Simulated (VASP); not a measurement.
# InP (P1) in VASP: a series of runs

Runs on InP. Level: PBE. Tasks: single point.

All numbers are computed with VASP 6.6.1; they aren't measurements. Logs are shortened: lines on timing, memory, paths and dates and some standing lists are left out, and cuts for length are marked.

## Step 1: The cell of the first run

The typed cell holds 16 atoms: a = 8.701 Å, b = 8.701 Å, c = 8.701 Å, α = 60.00°, β = 60.00°, γ = 60.00°.

## Step 2: Single point, PBE

File INCAR:

```
SYSTEM = InP
PREC = Accurate
ENCUT = 520
EDIFF = 1E-6
ISMEAR = -1
SIGMA = 0.1293
LREAL = Auto
LASPH = .True.
NELM = 100
ALGO = Normal
ISIF = 2
LWAVE = .False.
LCHARG = .False.
GGA = PE
NBANDS = 86
```

File KPOINTS:

```
Automatic mesh
0
Gamma
  2 2 2
  0.5 0.5 0.5
```

File POSCAR:

```
InP
1.0
   -6.1524601116     -6.1524601116      0.0000000000
    0.0000000000     -6.1524601116      6.1524601116
   -6.1524601116      0.0000000000      6.1524601116
In P
8 8
Direct
    0.4373309134      0.0010418597      0.0191029276
   -0.0041558173      0.0152292739     -0.0390974497
    0.4677407814      0.4948380721      0.0395501142
    0.0297043779      0.4918804747     -0.0149691340
    0.4851404878     -0.0226719877      0.5175332212
   -0.0477971404      0.0149146843      0.4881198651
    0.4884956498      0.5071975996      0.5056122175
   -0.0121088961      0.4959517729      0.5215238200
    0.3714298766      0.3413235457      0.4337477126
    0.8506593956      0.3915687313      0.3675216026
    0.3095147251      0.8698917023      0.3843096838
    0.9253906400      0.8077732988      0.3762537193
    0.3891666027      0.3556902378      0.8717553471
    0.8704664318      0.3592837597      0.9080338432
    0.3495051509      0.8499823494      0.8700517196
    0.8533450693      0.8746485800      0.8686035184
```

Potentials or basis: VASP PAW PBE potentials, release 64 (In_d, P).

On the command line:

```console
cat potpaw_PBE.64/In_d/POTCAR potpaw_PBE.64/P/POTCAR > POTCAR
mpirun -np 1 vasp_std > vasp.out
```

OUTCAR:

```text
SYSTEM = InP
   PREC = Accurate
   ENCUT = 520
   EDIFF = 1E-6
   ISMEAR = -1
   LREAL = Auto
   LASPH = .True.
   NELM = 100
   ISIF = 2
   GGA = PE

 ion  position               nearest neighbor table
   1  0.437  0.001  0.019-  13 2.57  11 2.60  15 2.77  16 2.96   4 3.94
   2  0.996  0.015  0.961-  14 2.49  15 2.54  16 2.68  12 3.01   8 4.01
   3  0.468  0.495  0.040-  15 2.56  13 2.77   9 2.81  14 2.86
   4  0.030  0.492  0.985-  13 2.56  14 2.65  10 2.74  16 2.75   1 3.94
   5  0.485  0.977  0.518-  15 2.51   9 2.61  11 2.97  12 3.13
   6  0.952  0.015  0.488-  11 2.55  12 2.58  10 2.69  16 2.71
   7  0.488  0.507  0.506-   9 2.55  10 2.58  13 2.61  11 2.63
   8  0.988  0.496  0.522-  12 2.24   9 2.74  14 2.75  10 2.82   2 4.01
   9  0.371  0.341  0.434-   7 2.55   5 2.61   8 2.74   3 2.81
  10  0.851  0.392  0.368-   7 2.58   6 2.69   4 2.74   8 2.82
  11  0.310  0.870  0.384-   6 2.55   1 2.60   7 2.63   5 2.97
  12  0.925  0.808  0.376-   8 2.24   6 2.58   2 3.01   5 3.13
  13  0.389  0.356  0.872-   4 2.56   1 2.57   7 2.61   3 2.77
  14  0.870  0.359  0.908-   2 2.49   4 2.65   8 2.75   3 2.86
  15  0.350  0.850  0.870-   5 2.51   2 2.54   3 2.56   1 2.77
  16  0.853  0.875  0.869-   2 2.68   6 2.71   4 2.75   1 2.96

  LATTYP: Found a face centered cubic cell.
 ALAT       =    12.3049202232

  Lattice vectors:

 A1 = (  -6.1524601116,  -6.1524601116,   0.0000000000)
 A2 = (   0.0000000000,  -6.1524601116,   6.1524601116)
 A3 = (  -6.1524601116,   0.0000000000,   6.1524601116)

Analysis of symmetry for initial positions (statically):
=====================================================================
 Subroutine PRICEL returns:
 Original cell was already a primitive cell.

 Routine SETGRP: Setting up the symmetry group for a
 face centered cubic supercell.

 Subroutine GETGRP returns: Found  1 space group operations
 (whereof  1 operations were pure point group operations)
 out of a pool of 48 trial point group operations.

The static configuration has the point symmetry C_1 .

Analysis of symmetry for dynamics (positions and initial velocities):
=====================================================================
 Subroutine PRICEL returns:
 Original cell was already a primitive cell.

 Routine SETGRP: Setting up the symmetry group for a
 face centered cubic supercell.

 Subroutine GETGRP returns: Found  1 space group operations
 (whereof  1 operations were pure point group operations)
 out of a pool of 48 trial point group operations.

The dynamic configuration has the point symmetry C_1 .

 Subroutine INISYM returns: Found  1 space group operations
 (whereof  1 operations are pure point group operations),
 and found     1 'primitive' translations

----------------------------------------------------------------------------------------

                                     Primitive cell

  volume of cell :     465.7753

  direct lattice vectors                    reciprocal lattice vectors
    -6.152460112 -6.152460112  0.000000000    -0.081268304 -0.081268304 -0.081268304
     0.000000000 -6.152460112  6.152460112     0.081268304 -0.081268304  0.081268304
    -6.152460112  0.000000000  6.152460112    -0.081268304  0.081268304  0.081268304

  length of vectors
     8.700892532  8.700892532  8.700892532     0.140760832  0.140760832  0.140760832

  position of ions in fractional coordinates (direct lattice)
     0.437330913  0.001041860  0.019102928
     0.995844183  0.015229274  0.960902550
     0.467740781  0.494838072  0.039550114
     0.029704378  0.491880475  0.985030866
     0.485140488  0.977328012  0.517533221
     0.952202860  0.014914684  0.488119865
[... 8 lines left out ...]
     0.349505151  0.849982349  0.870051720
     0.853345069  0.874648580  0.868603518

  ion indices of the primitive-cell ions
   primitive index   ion index
                 1           1
                 2           2
                 3           3
                 4           4
                 5           5
                 6           6
[... 8 lines left out ...]
                15          15
                16          16

----------------------------------------------------------------------------------------

 KPOINTS: Automatic mesh

Automatic generation of k-mesh.
 Grid dimensions read from file:
 generate k-points for:    2    2    2

 Generating k-lattice:

  Cartesian coordinates                     Fractional coordinates (reciprocal lattice)
    -0.040634152 -0.040634152 -0.040634152     0.500000000  0.000000000  0.000000000
     0.040634152 -0.040634152  0.040634152     0.000000000  0.500000000  0.000000000
    -0.040634152  0.040634152  0.040634152     0.000000000  0.000000000  0.500000000

  Length of vectors
     0.070380416  0.070380416  0.070380416

  Shift w.r.t. Gamma in fractional coordinates (k-lattice)
     0.500000000  0.500000000  0.500000000

 Subroutine IBZKPT returns following result:
 ===========================================

[... 34 lines left out ...]
   NSW    =      0    number of steps for IOM
   IBRION =     -1    ionic relax: 0-MD 1-quasi-New 2-CG
   NFREE  =      0    steps in history (QN), initial steepest desc. (CG)
   ISIF   =      2    stress and relaxation
   ISYM   =      2    0-nonsym 1-usesym 2-fastsym
   POTIM  = 0.5000    time-step for ionic-motion
   TEBEG  =    0.0;   TEEND  =   0.0 temperature during run
   PSTRESS=    0.0 pullay stress
   NELECT =     144.0000    total number of electrons
   NUPDOWN=      -1.0000    fix difference up-down
   EMIN   =  10.00;   EMAX   =-10.00  energy-range for DOS
   EFERMI =   0.00;   METHOD = LEGACY
   ISMEAR =    -1;   SIGMA  =   0.13  broadening in eV -4-tet -1-fermi 0-gaus
   EFERMI_NEDOS =   21; number of points for ismear=-14 and -15
   IALGO  =     38    algorithm
   IMIX   =      4    mixing-type and parameters
     AMIX     =   0.40;   BMIX     =  1.00
     AMIX_MAG =   1.60;   BMIX_MAG =  1.00
  volume/ion in A,a.u.               =      29.11       196.45
  Fermi-wavevector in a.u.,A,eV,Ry     =   1.106973  2.091875 16.672419  1.225388
  Thomas-Fermi vector in A             =   2.243481
   LORBIT       =      0    0 simple, 1 ext, 2 COOP (PROOUT), +10 PAW based schemes
   GGA     = PE    functional components
   LHFCALC =     F    Hartree Fock is set to
   AEXX    =    0.0000 exact exchange contribution
   IVDW    =     0    specifies the selected vdW correction
   LEPSILON=     F    determine dielectric tensor
   LRPA    =     F    only Hartree local field effects (RPA)
 non-spin polarized calculation
  energy-cutoff  :      520.00
  volume of cell :      465.78
 maximum number of plane-waves:     12543
 NGX is ok and might be reduce to    70
   NGX = 33   NGY = 33   NGZ = 33

 number of electron     144.0000006 magnetization

 Free energy of the ion-electron system (eV)
  ---------------------------------------------------
  ext. energy  EPLUGINS =         0.00000000
  ---------------------------------------------------
  free energy    TOTEN  =       -63.84890584 eV

  energy without entropy =      -63.81083072  energy(sigma->0) =      -63.82986828

 E-fermi :   4.2361     XC(G=0):  -8.6746

 val. band max:        3.9046349406   @ k =   0.0000   0.0000  -0.2500
 cond. band min:       4.5437731233   @ k =   0.2500   0.0000   0.0000
 fundamental gap:      0.6391381828
 Fermi energy:         4.2360776747

 k-point     1 :       0.2500    0.2500    0.2500
  band No.  band energies     occupation
      1     -10.6450      2.00000
      2     -10.5596      2.00000
      3     -10.5127      2.00000
      4     -10.4870      2.00000
      5     -10.4451      2.00000
      6     -10.4378      2.00000
[... 76 lines left out ...]
     83       6.8250      0.00000
     84       7.5442      0.00000

 k-point     2 :       0.2500    0.0000    0.0000
  band No.  band energies     occupation
      1     -10.6446      2.00000
      2     -10.5590      2.00000
      3     -10.5184      2.00000
      4     -10.4886      2.00000
      5     -10.4438      2.00000
      6     -10.4329      2.00000
[... 1207 lines left out ...]
     83       7.4045      0.00000
     84       7.6163      0.00000

 k-point    16 :       0.5000    0.2500    0.0000
  band No.  band energies     occupation
      1     -10.6430      2.00000
      2     -10.5564      2.00000
      3     -10.5103      2.00000
      4     -10.4830      2.00000
      5     -10.4435      2.00000
      6     -10.4328      2.00000
[... 76 lines left out ...]
     83       7.4173      0.00000
     84       7.5803      0.00000
 [bands above 84 left out]

------------------------ aborting loop because EDIFF is reached ----------------------------------------

  FORCE on cell =-STRESS in cart. coord.  units (eV):
  Direction    XX          YY          ZZ          XY          YZ          ZX
  --------------------------------------------------------------------------------------
  -------------------------------------------------------------------------------------
  Total      -10.2789554     -7.2594452     -9.7560945     -3.1520096     -2.1425742      3.2115437
  in kB      -35.3576302    -24.9710956    -33.5590892    -10.8423071     -7.3700431     11.0470927
  external PRESSURE =     -31.2959383 kB  Pullay stress =       0.0000000 kB

 VOLUME and BASIS-vectors are now :
 -----------------------------------------------------------------------------
  energy-cutoff  :      520.00
  volume of cell :      465.78
      direct lattice vectors                 reciprocal lattice vectors
    -6.152460112 -6.152460112  0.000000000    -0.081268304 -0.081268304 -0.081268304
     0.000000000 -6.152460112  6.152460112     0.081268304 -0.081268304  0.081268304
    -6.152460112  0.000000000  6.152460112    -0.081268304  0.081268304  0.081268304

 POSITION                                       TOTAL-FORCE (eV/Angst)
 -----------------------------------------------------------------------------------
     -2.80819     -2.69707      0.12394        -0.633695     -0.225900     -1.016833
    -12.03881     -6.22059      6.00561        -0.155693      1.419297     -0.137480
     -3.12109     -5.92223      3.28780        -0.866701      0.354574     -0.595377
     -6.24312     -3.20903      9.08664         0.649990      0.324641      0.847999
     -6.16891     -8.99778      9.19707         0.298669     -0.429379     -1.242268
     -8.86153     -5.95015      3.09490        -0.309043      0.375518      0.775364
[... 8 lines left out ...]
     -7.50327     -7.37980     10.58244        -0.849192     -0.464745      0.739920
    -10.59422    -10.63141     10.72529         0.081847      0.212660      0.169673
 -----------------------------------------------------------------------------------
    total drift:                               -0.011714     -0.003477      0.045480

  FREE ENERGIE OF THE ION-ELECTRON SYSTEM (eV)
  ---------------------------------------------------
  free  energy   TOTEN  =       -63.8489058447 eV

  energy  without entropy=      -63.8108307240  energy(sigma->0) =      -63.82986828
```

Run time: 12 min. Hardware: 1 thread of Intel Xeon 6975P-C (Granite Rapids), shared host; peak memory 0.89 GiB.

Results:

```yaml
Free_energy: -63.8489 eV
Pressure: -3.1 GPa
Largest_force: 4.805 eV/Å
Band_gap_on_the_k_mesh: 0.64 eV (least direct gap 0.66 eV)
```

Forces in eV/Å, atoms in the order of the input:
```
In  -0.634 -0.226 -1.017
In  -0.156  1.419 -0.137
In  -0.867  0.355 -0.595
In   0.650  0.325  0.848
In   0.299 -0.429 -1.242
In  -0.309  0.376  0.775
In   0.127 -0.143 -0.007
In  -2.168  2.697 -1.683
P    1.331  0.099 -0.742
P   -0.765 -0.372 -0.335
P   -1.128 -1.267  0.020
P    3.654 -2.190  2.221
P   -0.269 -0.159  0.720
P    1.002 -0.232  0.265
P   -0.849 -0.465  0.740
P    0.082  0.213  0.170
```

Caveat: the cell stands under tension; the atoms stand as in a frame of molecular dynamics; spin-orbit coupling is left out, which moves the levels of the heavy elements; a shifted mesh leaves out Γ, where band edges can lie; forces of over 1 eV/Å act on the atoms, so gaps and moduli don't describe the material at rest. A k mesh can miss the band edges.

## Step 3: Single point, PBE

File INCAR:

```
SYSTEM = InP
PREC     = Accurate       ! precision mode
ENCUT    = 520            ! plane-wave cutoff, eV
EDIFF    = 1E-6           ! SCF threshold, eV
ISMEAR   = -1             ! smearing method
SIGMA    = 0.1293         ! smearing width, eV
LREAL    = Auto         
LASPH    = .True.         ! aspherical terms in the spheres
NELM     = 60             ! most SCF steps
ALGO     = Normal         ! electronic algorithm
ISIF     = 2              ! what is computed and relaxed
LWAVE    = .False.        ! write WAVECAR
LCHARG   = .False.        ! write CHGCAR
GGA      = PE             ! functional
NBANDS   = 86             ! bands
```

KPOINTS is that of step 2.

File POSCAR:

```
InP
1.0
   -6.1524601116     -6.1524601116      0.0000000000
    0.0000000000     -6.1524601116      6.1524601116
   -6.1524601116      0.0000000000      6.1524601116
In P
8 8
Direct
    0.4927155065     -0.0450004543      0.0186547329
   -0.0412635751     -0.0555427412     -0.0264316220
    0.4507059696      0.4667627986      0.0767948904
    0.0513620559      0.4424066066     -0.0281940877
    0.4913449165     -0.0166083157      0.5050833234
   -0.0630138990     -0.0029367927      0.5206747288
    0.4737986833      0.5185277827      0.5180850330
   -0.0483667500      0.4490734519      0.5521978913
    0.3096642588      0.3696617221      0.4318009303
    0.9159014277      0.3493370068      0.3402749408
    0.3123687054      0.8807278555      0.4172274104
    0.8615762482      0.8345501485      0.3566302683
    0.3949490051      0.3295431361      0.8810864112
    0.8323602115      0.3512749308      0.8928846186
    0.3573108090      0.8172651929      0.8731397526
    0.8674425194      0.8079963803      0.8518466443
```

Potentials or basis: VASP PAW PBE potentials, release 64 (In_d, P).

On the command line:

```console
cat potpaw_PBE.64/In_d/POTCAR potpaw_PBE.64/P/POTCAR > POTCAR
mpirun -np 1 vasp_std > vasp.out
```

Wall time 13 min (1 thread of Intel Xeon 6975P-C (Granite Rapids), shared host); peak memory 0.89 GiB.

It converged, with:

```
Free energy            : -63.6050 eV
Pressure               : -3.7 GPa
Largest force          : 2.182 eV/Å
Band gap on the k mesh : 0.73 eV
```

Forces in eV/Å, atoms in the order of the input:
```
In   0.468  1.001 -0.064
In  -1.289 -1.322  1.164
In   0.518 -0.403 -0.842
In   0.899  1.262  0.179
In   0.048  0.084 -0.034
In   1.211 -0.892 -1.512
In   0.033  0.089 -0.839
In   1.252 -1.016 -0.221
P   -1.252 -0.562 -0.585
P    0.527  1.303  0.949
P    0.065 -0.688 -1.101
P   -0.078 -0.011  0.678
P   -0.754 -0.549 -0.167
P   -1.386  0.909  0.268
P    0.022 -0.301  1.235
P   -0.285  1.098  0.895
```

Stress tensor (GPa, compression positive):
```
-3.16 -0.55 -0.38
-0.55 -3.42  0.72
-0.38  0.72 -4.60
```

Levels at points of the mesh, in eV from the valence-band top:
| k point | band 70 | band 71 | band 72 | band 73 | band 74 | band 75 |
| --- | --- | --- | --- | --- | --- | --- |
| (0.25, 0.25, 0.25) | -0.38 | -0.24 | 0.00 | 0.76 | 0.99 | 1.22 |

Caveat: the cell stands under tension; the atoms stand as in a frame of molecular dynamics; spin-orbit coupling is left out, which moves the levels of the heavy elements; a shifted mesh leaves out Γ, where band edges can lie; forces of over 1 eV/Å act on the atoms, so gaps and moduli don't describe the material at rest. A k mesh can miss the band edges.

## Step 4: Single point, PBE

File INCAR:

```
  PREC = Accurate
  ENCUT = 520
  EDIFF = 1E-6
  ISMEAR = -1
  SIGMA = 0.1293
  LREAL = Auto
  LASPH = True
  NELM = 100
  ALGO = Normal
  ISIF = 2
  LWAVE = False
  LCHARG = False
  GGA = PE
  NBANDS = 86
```

KPOINTS is that of step 3.

File POSCAR:

```
InP
1.0
   -6.1524601116     -6.1524601116      0.0000000000
    0.0000000000     -6.1524601116      6.1524601116
   -6.1524601116      0.0000000000      6.1524601116
In P
8 8
Direct
    0.3965361751     -0.0214278512      0.0725226969
   -0.0036659319     -0.0731917789      0.0090961175
    0.4571081241      0.4789221623      0.0732262366
   -0.0441513630      0.4594130557     -0.0006380375
    0.4339949307     -0.0053836188      0.5108854739
   -0.1148022884     -0.0177003179      0.5143405146
    0.4515029679      0.4845100896      0.5138677769
   -0.0339703137      0.4191219371      0.5500147809
    0.3149627084      0.3778008240      0.4072942294
    0.8189597996      0.3720816484      0.3563347767
    0.2964565340      0.8365486174      0.4332156490
    0.8109960747      0.8006675233      0.4343675459
    0.3512403105      0.3508986586      0.8897853705
    0.8141564365      0.3041424026      0.9435084332
    0.3484730435      0.8283870854      0.9058156248
    0.7559933613      0.8739341503      0.9479905427
```

On the command line:

```console
cat potpaw_PBE.64/In_d/POTCAR potpaw_PBE.64/P/POTCAR > POTCAR
mpirun -np 1 vasp_std > vasp.out
```

It took 13 min on 1 thread of Intel Xeon 6975P-C (Granite Rapids), shared host; peak memory 0.89 GiB.

Results (log left out):

* Free energy: -63.3284 eV
* Pressure: -3.3 GPa
* Largest force: 2.497 eV/Å
* Band gap on the k mesh: 0.32 eV (least direct gap 0.40 eV)

Forces in eV/Å, atoms in the order of the input:
```
In   0.245 -0.656  0.074
In   0.531  1.426  1.055
In   1.389 -0.255 -2.059
In  -0.050 -1.349  0.387
In  -0.707  0.168 -0.523
In  -1.243 -0.862  1.212
In  -1.340 -0.225  0.492
In   1.112  0.778  0.921
P   -0.883  1.765 -0.263
P   -1.461  0.851  0.303
P    0.918 -0.151  1.083
P    1.014 -0.066 -0.676
P    0.278  0.784  0.676
P    0.161 -0.652 -0.916
P    0.585 -0.693  0.295
P   -0.550 -0.863 -2.062
```

Stress tensor (GPa, compression positive):
```
-3.59  0.17 -0.47
 0.17 -3.10  0.26
-0.47  0.26 -3.29
```

Levels at points of the mesh, in eV from the valence-band top:
```tsv
k point	band 69	band 70	band 71	band 72	band 73	band 74	band 75	band 76
(0.25, 0.25, 0.25)	-0.96	-0.71	-0.27	0.00	0.41	0.93	1.06	1.33
```

Caveat: the cell stands under tension; the atoms stand as in a frame of molecular dynamics; spin-orbit coupling is left out, which moves the levels of the heavy elements; a shifted mesh leaves out Γ, where band edges can lie; forces of over 1 eV/Å act on the atoms, so gaps and moduli don't describe the material at rest. A k mesh can miss the band edges.

## Step 5: Summary

| cell | gap on the mesh (eV) | pressure (GPa) | largest force (eV/Å) |
| --- | --- | --- | --- |
| as given, atomic positions A | 0.64 | -3.1 | 4.80 |
| as given, atomic positions B | 0.73 | -3.7 | 2.18 |
| as given, atomic positions C | 0.32 | -3.3 | 2.50 |

Alike in all rows: task single point; level PBE; potentials or basis VASP PAW PBE potentials, release 64 (In_d, P); no spin polarisation; k mesh 2 × 2 × 2, shifted; cutoff (eV) 520; smearing fermi-dirac 0.1293 eV.

Caveats: the cell stands under tension; the atoms stand as in a frame of molecular dynamics; spin-orbit coupling is left out, which moves the levels of the heavy elements; a shifted mesh leaves out Γ, where band edges can lie; forces of over 1 eV/Å act on the atoms, so gaps and moduli don't describe the material at rest.

Total energies depend on the potentials used, so only differences within one code and one set of settings carry meaning.
